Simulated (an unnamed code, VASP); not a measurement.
# Ti31O64 (V_Ti) in two plane-wave programs

Aim: how closely do two programs agree when they are given the same cell, functional and k mesh? The cell is taken from a series of runs on this material, whose earlier steps may have relaxed, scaled, displaced or heated it; both programs get it as it stands.

Main program and level: unnamed code; plane waves, with VASP 6.6.1 beside it; r2SCAN.

### 1. Set-up

The cell holds 95 atoms: 31 Ti and 64 O. Its edges and angles: a = 9.092 Å, b = 11.028 Å, c = 9.789 Å, α = 90.0°, β = 90.0°, γ = 90.0°. It derives from TiO2 (TiO2 (Pbcn)). Nearest the centre at fractional (0.500, 0.412, 0.625): O75 at 1.97 Å, O40 at 1.97 Å, O42 at 2.13 Å, O65 at 2.14 Å, O93 at 2.22 Å, O62 at 2.22 Å, Ti31 at 2.92 Å, Ti27 at 2.93 Å.

### 2. VASP: single point, r2SCAN

A single point takes one fixed geometry, so differences don't come from the geometry; what else differs is listed under the comparison.

Lines of VASP's logs that name or quote its potential files are left out.

File INCAR:

```
SYSTEM = Ti31O64
PREC = Accurate
ENCUT = 580
EDIFF = 1E-06
NELM = 120
ISMEAR = -1
SIGMA = 0.01
LREAL = Auto
ALGO = Normal
METAGGA = R2SCAN
LASPH = .TRUE.
NBANDS = 444
LORBIT = 11
LWAVE = .FALSE.
LCHARG = .FALSE.
ISIF = 2
ISYM = 0
GGA_COMPAT = .FALSE.
LMIXTAU = .TRUE.
```

File POSCAR:

```
Ti31O64
1.0
    9.0921830200      0.0000000000      0.0000000000
    0.0000000000     11.0276845349      0.0000000000
    0.0000000000      0.0000000000      9.7892710761
Ti O
31 64
Direct
    0.2464210128      0.3380291840      0.3695071809
    0.0000064617      0.4159312747      0.1246838821
[... 2 atom lines left out ...]
    0.2563189084      0.3389472231      0.8726663843
    0.0002584260      0.4148795197      0.6248570979
    0.2482748632      0.1620603323      0.6249129940
[... 7 atom lines left out ...]
    0.2486506377      0.6619190600      0.6242847902
[... 1 atom line left out ...]
    0.7441191648      0.3390223286      0.3774129637
[... 2 atom lines left out ...]
    0.5006983686      0.0875340775      0.3737393179
    0.7537023633      0.3380886594      0.8799661528
    0.7521359665      0.1619127903      0.6252902917
    0.5000038596      0.0874069640      0.8761180321
[... 3 atom lines left out ...]
    0.5020992757      0.5769897487      0.3908579450
[... 2 atom lines left out ...]
    0.7513606558      0.6618268583      0.6251285778
    0.4976764995      0.5767276943      0.8586304386
    0.3649895335      0.3089098753      0.0420634452
    0.1154864492      0.4379792192      0.4601449274
    0.3835664450      0.4403491257      0.2895204414
[... 1 atom line left out ...]
    0.3636524407      0.1912949171      0.2932947456
[... 2 atom lines left out ...]
    0.1300091997      0.1882218838      0.4587688510
    0.3587245086      0.3017682098      0.5368451944
[... 1 atom line left out ...]
    0.3767321309      0.4473431854      0.8062334226
    0.1410124500      0.3094538874      0.7032262232
    0.3650976327      0.1908192151      0.7913279113
[... 1 atom line left out ...]
    0.3859676964      0.0615532790      0.5400191566
[... 5 atom lines left out ...]
    0.3640582504      0.6910690393      0.2911328086
[... 1 atom line left out ...]
    0.3879090800      0.5607464896      0.0437321311
[... 1 atom line left out ...]
    0.3636481068      0.8120265399      0.5407621633
[... 3 atom lines left out ...]
    0.3641998957      0.6928492855      0.7892040939
    0.1121982068      0.5577860640      0.7097567760
    0.3760640207      0.5668399122      0.5358533975
[... 2 atom lines left out ...]
    0.6230541830      0.4473076536      0.4428958977
[... 1 atom line left out ...]
    0.6353520033      0.3088876798      0.2073709761
[... 3 atom lines left out ...]
    0.6350905297      0.1908882431      0.4582816885
    0.8593059601      0.3094252480      0.5463403430
    0.6163083643      0.4403212961      0.9598748722
    0.8844903434      0.4380960805      0.7894283115
    0.6416298085      0.3020170448      0.7124480166
    0.8699558894      0.1881408684      0.7909142192
    0.6142569294      0.0614833228      0.7096527058
[... 1 atom line left out ...]
    0.6363545165      0.1913075513      0.9563814397
[... 5 atom lines left out ...]
    0.6122322152      0.5606952817      0.2056624120
[... 1 atom line left out ...]
    0.6356941404      0.6928054182      0.4603534955
[... 3 atom lines left out ...]
    0.6362482638      0.8120823508      0.7085098197
[... 1 atom line left out ...]
    0.6239770931      0.5669400216      0.7137393489
    0.8879449315      0.5577354033      0.5398592054
    0.6358462162      0.6912148092      0.9582484858
```

File KPOINTS:

```
Points of the shifted mesh
8
Reciprocal
 0.2500000000  0.2500000000  0.2500000000 1
 0.2500000000  0.2500000000  0.7500000000 1
 0.2500000000  0.7500000000  0.2500000000 1
 0.2500000000  0.7500000000  0.7500000000 1
 0.7500000000  0.2500000000  0.2500000000 1
 0.7500000000  0.2500000000  0.7500000000 1
 0.7500000000  0.7500000000  0.2500000000 1
 0.7500000000  0.7500000000  0.7500000000 1
```

The projector-augmented-wave data sets are Ti_sv and O (PBE family, release 64).

Started as:

```
$ export OMP_NUM_THREADS=3
$ mpirun -np 1 vasp_std
```

Numbers of over 12 decimals in the logs are rounded to 6 here.

What it wrote:

```text
[banner, memory and clock lines left out]
running    1 mpi-ranks, on    1 nodes
[...]
Offloading initialized ...    1 GPUs detected
[...]
|                                                                             |
|               ----> ADVICE to this user running VASP <----                  |
|                                                                             |
|     You enforced a specific xc type in the INCAR file but a different       |
|     [... a line on the potential file left out ...]
|     I HOPE YOU KNOW WHAT YOU ARE DOING!                                     |
|                                                                             |

 LDA part: xc-table for (None), standard interpolation
 POSCAR, INCAR and KPOINTS ok, starting setup
[...]
entering main loop
       N       E                     dE             d eps       ncg     rms          rms(c)
DAV:   1     0.139397036820E+05    0.13940E+05   -0.39175E+05  7112   0.224E+03
DAV:   2     0.194995254656E+04   -0.11990E+05   -0.11535E+05  7104   0.710E+02
DAV:   3    -0.119736589441E+04   -0.31473E+04   -0.30302E+04  8520   0.307E+02
DAV:   4    -0.154943463875E+04   -0.35207E+03   -0.34757E+03  9904   0.109E+02
[...]
DAV:  24    -0.108639295470E+04    0.47754E-04   -0.20332E-04  9776   0.193E-02    0.228E-02
DAV:  25    -0.108639296264E+04   -0.79429E-05   -0.30965E-05  7888   0.118E-02    0.120E-02
DAV:  26    -0.108639296330E+04   -0.66214E-06   -0.50768E-06  6400   0.615E-03
   1 F= -.10863930E+04 E0= -.10863805E+04  d E =-.248916E-01
```

From OUTCAR (step 2):

```text
  FREE ENERGIE OF THE ION-ELECTRON SYSTEM (eV)
  ---------------------------------------------------
  free  energy   TOTEN  =     -1086.3929633042 eV

  energy  without entropy=    -1086.3680717093  energy(sigma->0) =    -1086.38051751
```

This run has no spin polarisation, so a moment on Ti, if there is one, isn't seen.

### 3. The unnamed code: single point, r2SCAN

The unnamed code runs on its PAW soft_1 files.

The same cell, functional, mesh and smearing now go to the unnamed code.

File input.yaml:

```yaml
crystal:
  checkpoint: "../qm2_M2.relax.run"
  host: checkpoint
basis:
  ecutwfc: 500
  xc_grid: 2
hamiltonian:
  xc: r2scan
  pseudopotentials: { kind: paw, paw: { folder: soft_1 } }
kpoints:
  mp_grid: { grid: [2, 2, 2], shift: [0.5, 0.5, 0.5] }
scf:
  occupations: { method: fermi_dirac, width: 0.01 }
  max_iter: 80
output:
  forces: true
  eigenvalues: true
  charged_corrections: { defect_position: [0.5, 0.412091, 0.625] }
checkpoint:
  read: "../qm2_M2.relax.run"
  write: "../qm2_M2.point_neutral.run"
  compress: false
  write_wavefunctions: false
  write_every: 100000
```

Started as:

```
$ dft run input.yaml --threads 32 --pin off --max-ram 56524MiB --backend cuda --events-out ev --progress --plain --runs-dir out --max-vram 78GiB
```

What it wrote:

```text
Warning: checkpoint.read: spin treatment differs: saved collinear, current unpolarized; the saved charge density seeds this run and the saved magnetisation is not carried: this deck is unpolarised; the saved density holds an absolute magnetisation of 2.4e0 μB; saved orbitals and DFT+U occupations are not carried; the saved kinetic-energy density and PAW projector densities are carried summed over spin
checkpoint.read: the saved state was converged at a total charge of -2 e, and this run's is 0 e: a saved density that it takes is scaled to its electron count
crystal.checkpoint: the structure is that of <dir>, a `relax` run, at its step 11: its result, under r2scan at a charge of -2 e; 95 atoms read, 0 with a starting moment; this deck's charge is 0 e; crystal.structure_sha256 for this input is
Engine: dft, aarch64-unknown-linux-gnu
Pseudopotentials: kind: paw
Pseudopotential: Ti, paw, valence charge 12, recommended cutoff 500 eV (meta_gga), soft_1/Ti.paw
Pseudopotential: O, paw, valence charge 6, recommended cutoff 500 eV (meta_gga), soft_1/O.paw
Functional definition: r2SCAN
  parameter k0 = 0.174
  parameter k1 = 0.065
  parameter a1 = 4.9479
  exchange = r2scan_x(k0 = k0, k1 = k1, a1 = a1)
  correlation = r2scan_c
[...]
Crystal: 95 atoms, lattice volume = 981.528 Å³
Basis set: ecut = 500 eV, 24899 PW (Γ), exchange–correlation on 144×162×144 points (8 copies of the dense FFT grid, shifted against one another)
Bands: 473, of which v1, the nominal top of the filled ones, is band 378 counted from 1 (377 counted from 0)
Symmetry: 1 space group operations
Space group: P1 (ITA 1), of the structure as read, at distance tolerance 9.9e-5 Å
k-points: 4 of 8 (time reversal used)
Non-local potential: Ti, projectors of the file, l = 0: 3, l = 1: 2, l = 2: 3, l = 3: 1
Non-local potential: O, projectors of the file, l = 0: 2, l = 1: 2, l = 2: 1
PAW form: soft (Blöchl's): semilocal exchange-correlation on the pseudo side does not see the compensation charge
PAW frozen core: Ti, regenerated for the run's functional (the file was generated under x = pbe(κ = 0.804, μ = 0.219515), c = pbe(β = 0.066725))
PAW frozen core: O, regenerated for the run's functional (the file was generated under x = pbe(κ = 0.804, μ = 0.219515), c = pbe(β = 0.066725))
PAW one-centre angular grid: Ti, 590 points (default); XC on 160 Gauss nodes
PAW one-centre angular grid: O, 302 points (default); XC on 160 Gauss nodes
Initial density: read from a saved state, or passed on in memory by an earlier SCF of this step, an earlier step, the calling program or the single point that the run made first
Initial wavefunctions: pseudopotential atomic-orbital guess
[...]
Functional: x = r2scan, c = r2scan; τ floored in thin density (d = 2e-4 eV/Å³)
iter 1 solved again at ethr=1.78e-3 eV; its pass at ethr=3.10e-3 eV (dr2=1.34e1 eV) is discarded
SCF iter   1: F=—  HF=-114160.368660 eV  |F-HF|=—  |Δ(HF+E_count)|=         —  Δρ=2.89e-2  dr2=1.35e1  dr2_τ=3.73e-1  ethr=1.78e-3  ⟨swp⟩=2.0  Hψ=8330  notcnv=0
preconditioner: auto → LDOS  [insulator: Δε(μ)=0.041 eV  Ē_g=10.146 eV  σ=0.010 eV  W_gap=0.78  n_scr=282 (ndim 8)  ℏωp=26.7 eV  f_vac=0.022  D(μ)=34.10/eV (n_scr^D=268)  ε∞_Penn≈7.9  β→1.0]
SCF iter   2: F=—  HF=-114160.513285 eV  |F-HF|=—  |Δ(HF+E_count)|=   1.45e-1  Δρ=2.96e-2  dr2=1.12e1  dr2_τ=1.01e0  ethr=1.78e-3  ⟨swp⟩=3.0  Hψ=3026  notcnv=0
preconditioner: auto → Resta (q_TF=auto, 2.612 Å⁻¹)  ε∞=7.5  [insulator: Δε(μ)=0.183 eV  Ē_g=10.451 eV  σ=0.010 eV  W_gap=1.00  n_scr=282 (ndim 8)  ℏωp=26.7 eV  f_vac=0.023  D(μ)=0.03/eV (n_scr^D=0)  ε∞_Penn≈7.5  β→0.5]
SCF iter   3: F=—  HF=-114159.812536 eV  |F-HF|=—  |Δ(HF+E_count)|=   7.01e-1  Δρ=1.68e-2  dr2=4.12e0  dr2_τ=1.00e-1  ethr=1.48e-3  ⟨swp⟩=2.0  Hψ=2646  notcnv=0
SCF iter   4: F=—  HF=-114159.703346 eV  |F-HF|=—  |Δ(HF+E_count)|=   1.09e-1  Δρ=1.09e-2  dr2=1.81e0  dr2_τ=6.10e-2  ethr=5.45e-4  ⟨swp⟩=2.0  Hψ=2268  notcnv=0
SCF iter   5: F=—  HF=-114159.639228 eV  |F-HF|=—  |Δ(HF+E_count)|=   6.41e-2  Δρ=3.43e-3  dr2=1.55e-1  dr2_τ=2.80e-3  ethr=2.39e-4  ⟨swp⟩=1.0  Hψ=2034  notcnv=0
[...]
SCF 1 converged in 20 iterations: F = -114159.629127 eV  dr2 = 1.91e-8
[...]
SCF converged after 20 iterations
[...]
k-point 3: bands = ["-50.5541", "-50.4110", "-50.3882", "-50.3823", "-50.3754", "-50.3732", "-50.3725", "-50.3710", "-50.3698", "-50.3634", "-50.3522", "-50.3511", "-50.3395", "-50.3142", "-50.3133", "-50.2902", "-50.2840", "-50.2820", "-50.2777", "-50.2448", "-50.2400", "-50.2150", "-50.2129", "-50.1821", "-50.1811", "-50.1461", "-50.1461", "-50.1331", "-50.1295", "-50.1089", "-50.1085", "-25.8308", "-25.7917", "- [...]
```

It took 4.5 s on 1 × NVIDIA GB200 (shared by up to 2 runs) with 32 threads of Arm Neoverse V2, shared host; peak memory 1.5 GiB.

### 4. Side by side

Known differences besides the potentials themselves: VASP keeps PBE cores, the unnamed code makes them for the functional; the cutoff is 500 eV in the unnamed code and 580 eV in VASP (PREC = Accurate, projectors in real space); in our runs with r2SCAN, forces from VASP's data set Ti_sv part from the unnamed code's all-electron ones, so neither program is the reference here. Total energies have different zeros and are not compared.

Forces on 10 of the 95 atoms, those with the largest forces and the largest differences (eV/Å; atoms numbered as in POSCAR):

```
atom         unnamed x, y, z            VASP x, y, z
 Ti1    0.860, -0.389, 0.946    0.861, -0.500, 0.967
 Ti5    0.023, -0.251, 0.141   -0.086, -0.431, 0.186
 Ti7    0.612, 0.526, -0.461    0.601, 0.613, -0.452
Ti17  -0.047, -0.252, -0.168   0.060, -0.433, -0.216
Ti21  -0.869, -0.393, -0.945  -0.871, -0.505, -0.963
Ti22    -0.609, 0.538, 0.444    -0.598, 0.626, 0.428
Ti26    0.188, 0.314, -0.118    0.279, 0.436, -0.093
 O40  -0.843, -0.261, -0.382  -0.791, -0.240, -0.347
 O65    -0.031, 0.097, 0.020    -0.113, 0.190, 0.121
 O75    0.842, -0.269, 0.388    0.789, -0.249, 0.351
```

The forces differ by 54 meV/Å r.m.s., which is 26.7 % of the r.m.s. force of 0.202 eV/Å (both taken over all components).

### 5. What came out

```yaml
r_m_s_force_difference_single_point_r2scan: 27 % of the r.m.s. force
```

What this shows: The r.m.s. force difference is 27 % of the r.m.s. force (single point, r2SCAN), beyond the 3 % picked in this series as the mark of a large difference. What causes the difference of the single point, r2SCAN pair stays open here. How closely two codes agree says nothing of how well the functional describes the real material.

[Lines on the potential files, build, host, timing and source positions are cut from VASP's logs without a mark.]

[Logs are printed without paths, hosts, clocks, repeated set-up lines and the standing remarks that a program may print on its own settings, such as how far it seeks lower states.]

[Hosts, paths, dates, database ids (printed as entryN), source tags and the programs' standing remarks are cut or masked in the printed files.]

[VASP runs that did not converge can be left out without a line of their own.]
